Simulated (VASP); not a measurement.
Input of a VASP 6.6.1 run:

The input INCAR:

```
  PREC = Accurate
  ENCUT = 520
  EDIFF = 1E-6
  ISMEAR = 0
  SIGMA = 0.1
  LREAL = F
  LASPH = T
  NELM = 100
  ALGO = Normal
  ISIF = 2
  LWAVE = F
  LCHARG = F
  GGA = PS
  NBANDS = 30
```

Contents of KPOINTS:

```
regular mesh
0
Gamma
  8 8 8
```

The input POSCAR:

```
YNi2B2C
1.0
   -1.7743950000      1.7743950000      5.1862560000
    1.7743950000     -1.7743950000      5.1862560000
    1.7743950000      1.7743950000     -5.1862560000
Y Ni B C
1 2 2 1
Direct
    0.5000000000      0.5000000000      0.0000000000
    0.7500000000      0.2500000000      0.5000000000
    0.2500000000      0.7500000000      0.5000000000
    0.1439020000      0.1439020000      0.0000000000
    0.8560980000      0.8560980000      0.0000000000
    0.0000000000      0.0000000000      0.0000000000
```

Potentials or basis: VASP PAW PBE potentials, release 64 (Y_sv, Ni, B, C).

Run with:

```console
$ cat potpaw_PBE.64/Y_sv/POTCAR potpaw_PBE.64/Ni/POTCAR potpaw_PBE.64/B/POTCAR potpaw_PBE.64/C/POTCAR > POTCAR
$ mpirun -np 1 vasp_std > vasp.out
```

Question: Predict the pressure.

Answer: -5.5 GPa.

Question: Predict the largest force.

Answer: 0.295 eV/Å.

Question: What does it give for the band gap on the k mesh?

Answer: None (metal or under the smearing width).

Stress tensor (GPa, compression positive):
```
-6.40  0.00  0.00
 0.00 -6.40  0.00
 0.00  0.00 -3.67
```

Caveat: the PAW data sets were made with another functional, which shifts forces and pressure a little. Spin polarisation is off, so any magnetic state and its effect on volume and gap are missing.

Timing: the PBEsol single point behind this (6 atoms in its input) took 3.9 min (wall time) on one MPI rank of AMD EPYC 9R45 (Zen 5). The host was shared with other jobs, which can slow a run.
